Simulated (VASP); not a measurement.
# ZnO (zincite): formation energy of a vacancy on the O site, part 3 of 3

Aim: the formation energy and local structure of a vacancy on the O site in ZnO (zincite). The start is a cell from a database of measured crystal structures.

VASP 6.6.1, plane waves and PAW; the level of theory is named at each step.

So far. Step 8 (The defect cell, charge 1, spin collinear): Levels at the Fermi energy are partly filled: the carrier is shared among close levels or spread over a band.

**9. Relaxing the defect, charge 2 (continued)**

Step by step:

| step | energy less that of the first step (eV) | largest force (eV/Å) |
| --- | --- | --- |
| 1 | 0.0000 | 1.4207 |
| 2 | -0.5338 | 0.9235 |
| 3 | -0.6287 | 0.7710 |
| 4 | -0.7569 | 0.7472 |
| 5 | -0.9758 | 0.6342 |
| 6 | -1.0583 | 0.5670 |
| 7 | -1.2296 | 0.3634 |
| 8 | -1.2031 | 0.6377 |
| 9 | -1.2815 | 0.4746 |
| 10 | -1.3422 | 0.3671 |
| 11 | -1.3952 | 0.2083 |
| 12 | -1.4182 | 0.1573 |
| 13 | -1.4247 | 0.1614 |
| 14 | -1.4354 | 0.0974 |
| 15 | -1.4398 | 0.1702 |
| 16 | -1.4472 | 0.0911 |
| 17 | -1.4489 | 0.1098 |
| 18 | -1.4550 | 0.0702 |
| 19 | -1.4561 | 0.0734 |
| 20 | -1.4595 | 0.0379 |
| 21 | -1.4597 | 0.0533 |
| 22 | -1.4608 | 0.0207 |

The atoms that moved most (Å):

| atom | dx | dy | dz | length |
| --- | --- | --- | --- | --- |
| Zn19 | -0.001 | -0.030 | -0.543 | 0.544 |
| Zn13 | -0.340 | -0.225 | 0.193 | 0.451 |
| Zn1 | 0.345 | -0.186 | 0.170 | 0.427 |
| Zn3 | 0.011 | 0.376 | 0.150 | 0.405 |
| O66 | -0.072 | -0.015 | 0.033 | 0.081 |
| O40 | -0.069 | -0.027 | -0.024 | 0.078 |
| O67 | -0.038 | 0.056 | 0.016 | 0.070 |
| O57 | -0.018 | -0.011 | 0.061 | 0.065 |

The run ended after 22 ionic steps, 1.461 eV below its first step, once the forces on the free atoms met EDIFFG = -0.03.

The 4 first neighbours (Zn) lie 1.98 Å from the site in the perfect crystal and 2.42 Å on average after the relaxation (+22.3 %).

**10. Side by side**

Times are for 8 MPI ranks of AMD EPYC 7R43, shared host. The runs compared:

| no. | charge | electrons | time | memory (GiB) |
| --- | --- | --- | --- | --- |
| 1 | 0 | 642 | 20 min | 1.5 |
| 2 | 1 | 641 | 24 min | 1.9 |
| 3 | 2 | 640 | 25 min | 1.4 |

**11. Formation energies**

This step: point defect, PBEsol; plane waves and PAW (VASP 6.6.1).

No new run; the numbers come from the runs before.

This step gave:

```yaml
formation_energy_of_the_neutral_defect: 3.741 eV
gap_of_the_perfect_supercell_on_its_mesh: 0.6741 eV
dielectric_constant_in_the_correction: 12.14
host_formation_enthalpy: -1.501 eV/atom
```

Formation energies (O from its element), with the Fermi level at the valence top and at the conduction bottom (gap 0.67 eV):

| charge | at valence top (eV) | at conduction bottom (eV) | correction included (eV) |
| --- | --- | --- | --- |
| 0 | 3.74 | 3.74 | 0.00 |
| +1 | 3.40 | 4.08 | 0.12 |
| +2 | 2.81 | 4.16 | 0.49 |

Fermi level (eV), lowest formation energy (eV) and a bar from the least value:
```
     0.00       2.81 
     0.06       2.93 ####
     0.12       3.06 ########
     0.18       3.18 ############
     0.24       3.30 ################
     0.31       3.42 ####################
     0.37       3.55 ########################
     0.43       3.67 ############################
     0.49       3.74 ##############################
     0.55       3.74 ##############################
     0.61       3.74 ##############################
     0.67       3.74 ##############################
```

E_f is E(defect cell) less E(perfect cell), corrected for the atoms exchanged with their references. For charge q, q times the Fermi level (the perfect cell's valence-band top plus E_F) and an image-charge term are added.

References, in eV an atom: O -5.126 (O2 molecule) and Zn -1.586 (crystal P6_3/mmc). They were run at the supercell's cutoff and functional, without U, and count both elements from their own phases.

By charge state:

| charge | formation energy, Fermi level at the valence-band top (eV) | of which image charge (eV) | shift of the far core potentials (eV) | moment (μB) | largest move from the displaced start (Å) |
| --- | --- | --- | --- | --- | --- |
| 0 | 3.741 | 0.000 | -0.034 | no spin | 0.24 |
| +1 | 3.404 | 0.123 | 0.029 | 0.50 | 0.20 |
| +2 | 2.812 | 0.493 | 0.058 | no spin | 0.54 |

The image-charge term is the point-charge Madelung energy over a dielectric constant of 12.14 (electrons and ions), scaled by 1 − (1 − 1/ε)/3. The potential shift aligns the single-particle levels and is not added to the energies; levels within 0.4 eV of an edge, or in cells whose shift exceeds 0.2 eV, are left out, since at this cell size they may be band states; some may be the defect's own.

Levels between neighbouring charges run, above the valence-band top: (+1/0) at 0.34 eV and (+2/+1) at 0.59 eV. The gap of the perfect cell on its mesh is 0.67 eV; a level outside it means that one of its two charges is never the lower one for a Fermi level in the gap.

**12. What came out**

```yaml
formation_energy_at_charge_0: 3.741 eV
formation_energy_at_charge_plus_1: 3.404 eV
formation_energy_at_charge_plus_2: 2.812 eV
gap_of_the_perfect_supercell_on_its_mesh: 0.674 eV
host_formation_enthalpy: -1.50 eV/atom
```

What this shows: A vacancy on the O site costs 3.74 eV at charge 0, 3.40 eV at charge +1 and 2.81 eV at charge +2 with the Fermi level at the valence-band top, with every exchanged atom at the energy of its element. At charge 0: The 4 first neighbours (Zn) lie 1.98 Å from the site in the perfect crystal and 1.77 Å on average after the relaxation (-10.5 %). At charge +1: The 4 first neighbours (Zn) lie 1.98 Å from the site in the perfect crystal and 2.16 Å on average after the relaxation (+9.3 %). At charge +2: The 4 first neighbours (Zn) lie 1.98 Å from the site in the perfect crystal and 2.42 Å on average after the relaxation (+22.3 %). With the Fermi level at the valence-band top the lowest of the charge states run is +2, and at the conduction-band bottom 0. Semilocal functionals make the gap too small, so transition levels near the band edges are uncertain. At charge +1 the unpaired carrier holds well under 1 μB and is spread over several levels, so that state is not a localised one at this level and the charge correction does not strictly apply between it and its neighbours. Semilocal functionals overbind O2, which shifts every energy that exchanges oxygen. At charge +1 the Fermi energy lies 0.4 eV above the perfect cell's conduction-band bottom, before alignment: the electron seems to fill the band on a coarse mesh, which would make that state too costly. Atoms lie up to 0.73 Å apart between the charge states, so they relaxed to different structures, or to copies of one under the host's symmetry, and each may be only a local minimum. The supercell of 72 atoms is small, so interactions between images remain.

Computed beside measured:

```
                  quantity  measured           PBEsol
    lattice constant a (Å)   3.24945   3.240 (-0.3 %)
    lattice constant c (Å)   5.20574   5.220 (+0.3 %)
band gap (direct gap) (eV)       3.4  0.67 (-2.73 eV)
```

Measured values from arxiv:0808.0492 (2008) and arxiv:0805.4641 (2008).

**Verdict.** The lattice constant a is off by -0.3 %: good agreement. The lattice constant c is off by +0.3 %: good agreement. The band gap is off by -2.73 eV: a clear miss. Local and semilocal functionals usually give gaps below the measured ones. Zero-point and thermal motion shift the measured gap. The grades are ours: good and fair within 0.7 and 1.5 % for the lattice constant a and 0.8 and 2 % for the lattice constant c. For lattice constants the calculation has a static lattice, without zero-point motion or thermal expansion (measured at up to 298 K).

[Lines on the potential files, build, host, timing and source positions are cut from VASP's logs without a mark.]

[Logs are printed without paths, hosts, clocks, repeated set-up lines and the standing remarks that a program may print on its own settings, such as how far it seeks lower states.]

[Hosts, paths, dates, database ids (printed as entryN), source tags and the programs' standing remarks are cut or masked in the printed files.]

[In band tables of VASP the shares of atoms and orbitals are scaled to a sum of 1 inside the atoms' spheres.]

[Runs that stopped without an error message from VASP are left out.]
